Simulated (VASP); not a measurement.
## YCo5: input slips in a magnetic run and what they do

Some runs on the magnet YCo5 get a fault in the input on purpose. Which of them show, and how? The starting structure is a measured crystal structure from the Crystallography Open Database. The reference starts from ferromagnetic moments.

Calculated with VASP 6.6.1; Kohn-Sham DFT with plane waves and PAW; PBEsol.

## Step 1: Set-up

Symmetry: P6/mmm, No. 191, hexagonal system. Conventional cell: a = 4.942 Å, b = 4.942 Å, c = 3.976 Å, α = 90.00°, β = 90.00°, γ = 120.00°. Nearest to Y lie 18 Co at 2.85 to 3.17 Å. Co has 8 Co at 2.45 to 2.47 Å and 4 Y at 3.17 Å nearest. Nearest to Co lie 9 Co at 2.45 to 2.85 Å and 3 Y at 2.85 Å. Farther neighbours are not listed.

## Step 2: Reference run

The input, INCAR:

```
SYSTEM = YCo5
PREC = Accurate
ENCUT = 400
EDIFF = 1E-06
NELM = 150
ISMEAR = 1
SIGMA = 0.1
LREAL = .FALSE.
ALGO = Normal
GGA = PS
NBANDS = 37
ISPIN = 2
MAGMOM = 0 2 2 2 2 2
LMAXMIX = 4
LORBIT = 11
LWAVE = .FALSE.
LCHARG = .FALSE.
KPAR = 4
```

The input, POSCAR:

```
YCo5
1.0
    4.9420000000      0.0000000000      0.0000000000
   -2.4710000000      4.2798975455      0.0000000000
    0.0000000000      0.0000000000      3.9760000000
Y Co
1 5
Direct
    0.0000000000      0.0000000000      0.0000000000
    0.0000000000      0.5000000000      0.5000000000
    0.5000000000      0.5000000000      0.5000000000
    0.5000000000      0.0000000000      0.5000000000
    0.6666666667      0.3333333333      0.0000000000
    0.3333333333      0.6666666667      0.0000000000
```

The input, KPOINTS:

```
Automatic mesh
0
Gamma
6 6 8
0 0 0
```

Potentials, in the order of the species: Y_sv and Co (PBE family, release 64).

The run is started by

```console
mpirun -np 4 vasp_std
```

The log of the run:

```text
[banner, memory and clock lines left out]
running    4 mpi-ranks, on    1 nodes
 distrk:  each k-point on    1 cores,    4 groups
 distr:  one band on    1 cores,    1 groups

 POSCAR found type information on POSCAR Y Co
 POSCAR found :  2 types and       6 ions
|                                                                             |
|               ----> ADVICE to this user running VASP <----                  |
|                                                                             |
|     You enforced a specific xc type in the INCAR file but a different       |
|     [... a line on the potential file left out ...]
|     I HOPE YOU KNOW WHAT YOU ARE DOING!                                     |
|                                                                             |

 LDA part: xc-table for (Slater+PW92), standard interpolation
 POSCAR, INCAR and KPOINTS ok, starting setup
 FFT: planning ... GRIDC
 FFT: planning ... GRID_SOFT
 FFT: planning ... GRID
 WAVECAR not read
 entering main loop
       N       E                     dE             d eps       ncg     rms          rms(c)
DAV:   1     0.386953877160E+03    0.38695E+03   -0.21321E+04  5180   0.157E+03
DAV:   2    -0.200585342716E+02   -0.40701E+03   -0.39257E+03  5180   0.379E+02
DAV:   3    -0.511842464875E+02   -0.31126E+02   -0.28069E+02  5750   0.124E+02
DAV:   4    -0.530975373522E+02   -0.19133E+01   -0.18840E+01  8179   0.255E+01
DAV:   5    -0.531431358353E+02   -0.45598E-01   -0.45539E-01  7191   0.347E+00    0.534E+01
DAV:   6    -0.566878178783E+02   -0.35447E+01   -0.11801E+02  5754   0.125E+02    0.356E+01
DAV:   7    -0.588810121070E+02   -0.21932E+01   -0.70308E+01  6241   0.162E+02    0.441E+01
DAV:   8    -0.458466573075E+02    0.13034E+02   -0.30377E+01  6731   0.817E+01    0.176E+01
DAV:   9    -0.459959791082E+02   -0.14932E+00   -0.53227E+00  6931   0.252E+01    0.165E+01
DAV:  10    -0.458951789274E+02    0.10080E+00   -0.97096E-01  6764   0.139E+01    0.999E+00
DAV:  11    -0.459380805622E+02   -0.42902E-01   -0.52952E-01  6502   0.842E+00    0.588E+00
DAV:  12    -0.458823545770E+02    0.55726E-01   -0.15906E-01  8019   0.794E+00    0.138E+00
DAV:  13    -0.458849044147E+02   -0.25498E-02   -0.47126E-02  6885   0.222E+00    0.101E+00
DAV:  14    -0.458840406231E+02    0.86379E-03   -0.95228E-03  6711   0.204E+00    0.320E-01
DAV:  15    -0.458842873064E+02   -0.24668E-03   -0.17199E-03  6725   0.458E-01    0.230E-01
DAV:  16    -0.458842110428E+02    0.76264E-04   -0.34421E-04  7600   0.283E-01    0.119E-01
DAV:  17    -0.458842790318E+02   -0.67989E-04   -0.11321E-04  7472   0.149E-01    0.928E-02
DAV:  18    -0.458842656553E+02    0.13376E-04   -0.20224E-05  7207   0.802E-02    0.433E-02
DAV:  19    -0.458842618450E+02    0.38102E-05   -0.19604E-05  7597   0.631E-02    0.134E-02
DAV:  20    -0.458842615667E+02    0.27832E-06   -0.28906E-06  3813   0.184E-02
   1 F= -.45884262E+02 E0= -.45883308E+02  d E =-.286046E-02  mag=     7.2975
```

It took 57 s on 4 MPI ranks of Intel Xeon Platinum 8375C at 2.90GHz (Ice Lake), shared host; peak memory 1.1 GiB.

The logs omit lines about the potential files and the build; timing stands in the text.

Parts of OUTCAR (step 2):

```text
ion  position               nearest neighbor table
   1  0.000  0.000  0.000-   5 2.85   6 2.85   6 2.85   5 2.85   5 2.85   6 2.85   2 3.17   3 3.17
                             2 3.17   2 3.17   2 3.17   3 3.17   3 3.17   3 3.17   4 3.17   4 3.17
   2  0.000  0.500  0.500-   5 2.45   6 2.45   5 2.45   6 2.45   4 2.47   4 2.47   3 2.47   3 2.47
                             1 3.17   1 3.17   1 3.17   1 3.17
   3  0.500  0.500  0.500-   5 2.45   6 2.45   5 2.45   6 2.45   4 2.47   4 2.47   2 2.47   2 2.47
                             1 3.17   1 3.17   1 3.17   1 3.17
   4  0.500  0.000  0.500-   5 2.45   6 2.45   5 2.45   6 2.45   2 2.47   3 2.47   3 2.47   2 2.47
                             1 3.17   1 3.17   1 3.17   1 3.17
   5  0.667  0.333  0.000-   4 2.45   4 2.45   2 2.45   2 2.45   3 2.45   3 2.45   6 2.85   1 2.85
                             6 2.85   1 2.85   1 2.85   6 2.85
   6  0.333  0.667  0.000-   4 2.45   4 2.45   2 2.45   2 2.45   3 2.45   3 2.45   5 2.85   1 2.85
                             5 2.85   1 2.85   1 2.85   5 2.85

  LATTYP: Found a hexagonal cell.
 ALAT       =     4.9420000000
 C/A-ratio  =     0.8045325779

 Subroutine GETGRP returns: Found 24 space group operations
 (whereof 24 operations were pure point group operations)

The static configuration has the point symmetry D_6h.

 Found     35 irreducible k-points:

   k-points           NKPTS =     35   k-points in BZ     NKDIM =     35   number of bands    NBANDS=     37

   dimension x,y,z NGX =    32 NGY =   32 NGZ =   28
   dimension x,y,z NGXF=    64 NGYF=   64 NGZF=   56

   ENCUT  =  400.0 eV  29.40 Ry    5.42 a.u.   8.06  8.06  6.48*2*pi/ulx,y,z

   NELECT =      56.0000    total number of electrons

 k-points in reciprocal lattice and weights: Automatic mesh
   0.00000000  0.00000000  0.00000000       0.003
   0.16666667 -0.00000000  0.00000000       0.021
   0.33333333  0.00000000  0.00000000       0.021
   0.50000000  0.00000000  0.00000000       0.010
   0.16666667  0.16666667  0.00000000       0.021
   0.33333333  0.16666667  0.00000000       0.042
   0.33333333  0.33333333  0.00000000       0.007
   0.00000000  0.00000000  0.12500000       0.007
   0.16666667 -0.00000000  0.12500000       0.042
[...]
0.33333333  0.16666667  0.50000000       0.042
   0.33333333  0.33333333  0.50000000       0.007

 average (electrostatic) potential at core
       1 -32.1333       2 -80.7332       3 -80.7332       4 -80.7332       5 -80.7211
       6 -80.7211

 E-fermi :   7.5541

 spin component 1
 k-point     1 :       0.0000    0.0000    0.0000
  band No.  band energies     occupation
    ...
     26       6.2136      1.00000
     27       6.2136      1.00000
     28       7.0613      1.00000
     29       7.0716      1.00000
     30       7.0716      1.00000
     31       8.5286     -0.00000
     32       8.7331     -0.00000
     33       8.7331     -0.00000
     34       8.9818     -0.00000
     35       9.6047      0.00000
    ...

 k-point     2 :       0.1667   -0.0000    0.0000
  band No.  band energies     occupation
    ...
     27       6.1908      1.00000
     28       6.7104      1.00000
     29       6.8000      1.00000
     30       7.0720      1.00000
     31       7.2677      1.00020
     32       8.6695     -0.00000
     33       8.7612     -0.00000
     34       9.1649     -0.00000
     35      10.1642      0.00000
     36      10.2622      0.00000
    ...

 k-point     3 :       0.3333    0.0000    0.0000
  band No.  band energies     occupation
    ...
     27       6.1206      1.00000
     28       6.1244      1.00000
     29       6.2678      1.00000
     30       6.4467      1.00000
     31       7.0731      1.00000
     32       7.9538     -0.00000
     33       8.7210     -0.00000
     34       9.4283     -0.00000
     35      10.2455      0.00000
     36      10.4966      0.00000
    ...

 k-point     4 :       0.5000    0.0000    0.0000
  band No.  band energies     occupation
    ...
     27       6.0612      1.00000
     28       6.0700      1.00000
     29       6.1039      1.00000
     30       6.2000      1.00000
     31       7.0738      1.00000
     32       7.6798     -0.03530
     33       8.8010     -0.00000
     34       9.5437     -0.00000
     35      10.1497      0.00000
     36      10.5204      0.00000
    ...

 k-point     5 :       0.1667    0.1667    0.0000
  band No.  band energies     occupation
    ...
     27       6.1363      1.00000
     28       6.2743      1.00000
     29       6.3431      1.00000
     30       6.8263      1.00000
     31       7.0724      1.00000
     32       7.6006      0.14978
     33       9.1194     -0.00000
     34       9.4028     -0.00000
     35      10.2185      0.00000
     36      10.4840      0.00000
    ...

 k-point     6 :       0.3333    0.1667    0.0000
  band No.  band energies     occupation
    ...
     28       6.0541      1.00000
     29       6.1345      1.00000
     30       6.3783      1.00000
     31       7.0728      1.00000
     32       7.1297      1.00000
     33       9.1648     -0.00000
     34       9.7035      0.00000
     35      10.2515      0.00000
     36      10.4550      0.00000
     37      11.1109      0.00000

  Total       -4.9204990     -4.9204990     -5.6899272      0.0000000      0.0000000      0.0000000
  in kB      -93.7426528    -93.7426528   -108.4013775      0.0000000      0.0000000      0.0000000
  external PRESSURE =     -98.6288944 kB  Pullay stress =       0.0000000 kB

  energy-cutoff  :      400.00
  volume of cell :       84.10
      direct lattice vectors                 reciprocal lattice vectors
     4.942000000  0.000000000  0.000000000     0.202347228  0.116825226  0.000000000
    -2.471000000  4.279897545  0.000000000     0.000000000  0.233650453  0.000000000
     0.000000000  0.000000000  3.976000000     0.000000000  0.000000000  0.251509054

 POSITION                                       TOTAL-FORCE (eV/Angst)
 -----------------------------------------------------------------------------------
      0.00000      0.00000      0.00000        -0.000000      0.000000      0.000000
     -1.23550      2.13995      1.98800        -0.000000      0.000000      0.000000
      1.23550      2.13995      1.98800        -0.000000      0.000000      0.000000
      2.47100      0.00000      1.98800        -0.000000      0.000000      0.000000
      2.47100      1.42663      0.00000         0.000000     -0.000000      0.000000
     -0.00000      2.85327      0.00000        -0.000000      0.000000     -0.000000
 -----------------------------------------------------------------------------------
    total drift:                               -0.000000      0.000000     -0.000000

  FREE ENERGIE OF THE ION-ELECTRON SYSTEM (eV)
  ---------------------------------------------------
  free  energy   TOTEN  =       -45.8842615667 eV

  energy  without entropy=      -45.8814011068  energy(sigma->0) =      -45.88330808

 total charge
# of ion       s       p       d       f       tot
--------------------------------------------------
    1        2.228   6.406   1.017   0.048   9.699
    2        0.508   0.471   7.221   0.000   8.199
    3        0.508   0.471   7.221   0.000   8.199
    4        0.508   0.471   7.221   0.000   8.199
    5        0.504   0.455   7.252   0.000   8.211
    6        0.504   0.455   7.252   0.000   8.211
--------------------------------------------------
tot          4.759   8.728  37.182   0.048  50.718

 magnetization (x)
# of ion       s       p       d       f       tot
--------------------------------------------------
    1       -0.013  -0.077  -0.214  -0.002  -0.306
    2       -0.004  -0.031   1.610   0.000   1.574
    3       -0.004  -0.031   1.610   0.000   1.574
    4       -0.004  -0.031   1.610   0.000   1.574
    5        0.003  -0.036   1.568   0.000   1.535
    6        0.003  -0.036   1.568   0.000   1.535
--------------------------------------------------
tot         -0.018  -0.242   7.750  -0.002   7.488

[... 6 further parts left out ...]
```

The PAW data sets were made with PBE, which is usual practice but a small mismatch for other functionals. At this level the cell is under a tension of 9.9 GPa, so at these settings it is away from equilibrium.

Reference: the moments inside the Co spheres have a mean size of 1.56 μB, and the cell carries 7.30 μB, with no gap.

## Step 3: Run with a k mesh far too coarse

A slip made on purpose: a k mesh far too coarse. Against step 2 the input has a 1×1×1 mesh (also changed: NELM, NCORE and KPAR).

Changes to INCAR since step 2:

```diff
@@ -4,3 +4,3 @@
 EDIFF = 1E-06
-NELM = 150
+NELM = 60
 ISMEAR = 1
@@ -17,2 +17,2 @@
 LCHARG = .FALSE.
-KPAR = 4
+NCORE = 4
```

POSCAR is that of step 2.

The input, KPOINTS:

```
Automatic mesh
0
Gamma
1 1 1
0 0 0
```

The run is started by

```console
mpirun -np 4 vasp_std
```

The log of the run:

```text
[banner, memory and clock lines left out]
running    4 mpi-ranks, on    1 nodes
[...]
[... a notice as in an earlier step ...]

 LDA part: xc-table for (Slater+PW92), standard interpolation
 POSCAR, INCAR and KPOINTS ok, starting setup
[...]
entering main loop
       N       E                     dE             d eps       ncg     rms          rms(c)
DAV:   1     0.386187915611E+03    0.38619E+03   -0.21067E+04   148   0.153E+03
DAV:   2    -0.157324483748E+02   -0.40192E+03   -0.38824E+03   148   0.374E+02
DAV:   3    -0.463295524482E+02   -0.30597E+02   -0.27622E+02   158   0.122E+02
DAV:   4    -0.483235058520E+02   -0.19940E+01   -0.19315E+01   230   0.264E+01
[...]
DAV:  58    -0.439299513971E+02   -0.12181E-02   -0.25125E-04   211   0.140E-01    0.160E+00
DAV:  59    -0.439287530546E+02    0.11983E-02   -0.11135E-04   195   0.136E-01    0.153E+00
DAV:  60    -0.439270135694E+02    0.17395E-02   -0.39760E-04   179   0.219E-01
|                                                                             |
|           W    W    AA    RRRRR   N    N  II  N    N   GGGG   !!!           |
|           W    W   A  A   R    R  NN   N  II  NN   N  G    G  !!!           |
|           W    W  A    A  R    R  N N  N  II  N N  N  G       !!!           |
|           W WW W  AAAAAA  RRRRR   N  N N  II  N  N N  G  GGG   !            |
|           WW  WW  A    A  R   R   N   NN  II  N   NN  G    G                |
|           W    W  A    A  R    R  N    N  II  N    N   GGGG   !!!           |
|                                                                             |
|     The electronic self-consistency was not achieved in the given           |
|     number of steps (NELM). The forces and other quantities evaluated       |
|     might not be reliable so examine the results carefully. If you find     |
|     spurious results, we suggest increasing NELM, if you were close to      |
|     convergence or switching to a different ALGO or adjusting the           |
|     density mixing parameters otherwise.                                    |
|                                                                             |

   1 F= -.43927014E+02 E0= -.43919146E+02  d E =-.236018E-01  mag=     1.5189
```

Elapsed: 15 s, on 4 MPI ranks; peak memory 0.51 GiB.

OUTCAR, selected parts (step 3):

```text
  Total       -1.0662112     -1.0662112    -21.2249197      0.0000000      0.0000000      0.0000000
  in kB      -20.3128717    -20.3128717   -404.3655508      0.0000000      0.0000000      0.0000000
  external PRESSURE =    -148.3304314 kB  Pullay stress =       0.0000000 kB

 POSITION                                       TOTAL-FORCE (eV/Angst)
 -----------------------------------------------------------------------------------
      0.00000      0.00000      0.00000         0.000000      0.000000      0.000000
     -1.23550      2.13995      1.98800         0.000000      0.000000      0.000000
      1.23550      2.13995      1.98800         0.000000      0.000000      0.000000
      2.47100      0.00000      1.98800         0.000000      0.000000      0.000000
      2.47100      1.42663      0.00000         0.000000     -0.000000      0.000000
     -0.00000      2.85327      0.00000        -0.000000      0.000000      0.000000
 -----------------------------------------------------------------------------------
    total drift:                               -0.000000      0.000000     -0.000000

  FREE ENERGIE OF THE ION-ELECTRON SYSTEM (eV)
  ---------------------------------------------------
  free  energy   TOTEN  =       -43.9270135694 eV

  energy  without entropy=      -43.9034117908  energy(sigma->0) =      -43.91914631

 magnetization (x)
# of ion       s       p       d       f       tot
--------------------------------------------------
    1       -0.003  -0.017  -0.091  -0.001  -0.112
    2       -0.007  -0.006   0.624   0.000   0.611
    3       -0.007  -0.006   0.624   0.000   0.611
    4       -0.007  -0.006   0.624   0.000   0.611
    5       -0.004  -0.018   0.233   0.000   0.211
    6       -0.004  -0.018   0.233   0.000   0.211
--------------------------------------------------
tot         -0.032  -0.070   2.247  -0.001   2.144

[... 1 part as in an earlier step ...]

[... 2 further parts left out ...]
[key lines of the parts left out:]
E-fermi :   8.2091
```

The electronic loop didn't reach EDIFF within its 60 cycles (NELM).

## Step 4: Run with a total moment fixed by a leftover tag

A slip made on purpose: a total moment fixed by a leftover tag. Against step 2 the input has NUPDOWN = 0 (also changed: NELM).

Changes to INCAR since step 3:

```diff
@@ -17,2 +17,3 @@
 LCHARG = .FALSE.
-NCORE = 4
+KPAR = 4
+NUPDOWN = 0
```

POSCAR is that of step 3.

The input, KPOINTS:

```
Automatic mesh
0
Gamma
6 6 8
0 0 0
```

The run is started by

```console
mpirun -np 4 vasp_std
```

The log of the run:

```text
[banner, memory and clock lines left out]
running    4 mpi-ranks, on    1 nodes
[...]
[... a notice as in an earlier step ...]

 LDA part: xc-table for (Slater+PW92), standard interpolation
 POSCAR, INCAR and KPOINTS ok, starting setup
[...]
entering main loop
       N       E                     dE             d eps       ncg     rms          rms(c)
DAV:   1     0.388193650951E+03    0.38819E+03   -0.21321E+04  5180   0.157E+03
DAV:   2    -0.173448422363E+02   -0.40554E+03   -0.39249E+03  5180   0.378E+02
DAV:   3    -0.477575134070E+02   -0.30413E+02   -0.27822E+02  5750   0.122E+02
DAV:   4    -0.496687137756E+02   -0.19112E+01   -0.18875E+01  8179   0.256E+01
[...]
DAV:  22    -0.450922366451E+02    0.40657E-05   -0.14819E-04  8230   0.118E-01    0.505E-03
DAV:  23    -0.450922377157E+02   -0.10705E-05   -0.74722E-06  5181   0.204E-02    0.589E-03
DAV:  24    -0.450922377292E+02   -0.13590E-07   -0.95773E-07  2665   0.116E-02
   1 F= -.45092238E+02 E0= -.45087894E+02  d E =-.130312E-01  mag=    -0.0000
```

Wall time 64 s (4 MPI ranks); peak memory 1.1 GiB.

OUTCAR, selected parts (step 4):

```text
  Total       -8.1070526     -8.1070526    -10.2194390      0.0000000      0.0000000      0.0000000
  in kB     -154.4511283   -154.4511283   -194.6951575      0.0000000      0.0000000      0.0000000
  external PRESSURE =    -167.8658047 kB  Pullay stress =       0.0000000 kB

 POSITION                                       TOTAL-FORCE (eV/Angst)
 -----------------------------------------------------------------------------------
      0.00000      0.00000      0.00000        -0.000000      0.000000     -0.000000
     -1.23550      2.13995      1.98800        -0.000000      0.000000     -0.000000
      1.23550      2.13995      1.98800        -0.000000      0.000000     -0.000000
      2.47100      0.00000      1.98800        -0.000000      0.000000     -0.000000
      2.47100      1.42663      0.00000        -0.000000      0.000000     -0.000000
     -0.00000      2.85327      0.00000         0.000000     -0.000000      0.000000
 -----------------------------------------------------------------------------------
    total drift:                               -0.000000      0.000000     -0.000000

  FREE ENERGIE OF THE ION-ELECTRON SYSTEM (eV)
  ---------------------------------------------------
  free  energy   TOTEN  =       -45.0922377292 eV

  energy  without entropy=      -45.0792065448  energy(sigma->0) =      -45.08789400

 magnetization (x)
# of ion       s       p       d       f       tot
--------------------------------------------------
    1        0.000   0.000   0.000   0.000   0.000
    2        0.000  -0.000  -0.000   0.000  -0.000
    3        0.000  -0.000  -0.000   0.000  -0.000
    4        0.000  -0.000  -0.000   0.000  -0.000
    5        0.000   0.000   0.000   0.000   0.000
    6        0.000   0.000   0.000   0.000   0.000
--------------------------------------------------
tot          0.000   0.000  -0.000   0.000  -0.000

[... 2 parts as in an earlier step ...]

[... 1 further part left out ...]
[key lines of the parts left out:]
E-fermi :   7.1806
```

A total moment fixed by a leftover tag: the moments inside the Co spheres have a mean size of 0.00 μB, and the cell carries 0.00 μB.

(Part 1 of 2 ends here.)

[Lines on the potential files, build, host, timing and source positions are cut from VASP's logs without a mark.]

[Logs are printed without paths, hosts, clocks, repeated set-up lines and the standing remarks that a program may print on its own settings, such as how far it seeks lower states.]

[Hosts, paths, dates, database ids (printed as entryN), source tags and the programs' standing remarks are cut or masked in the printed files.]
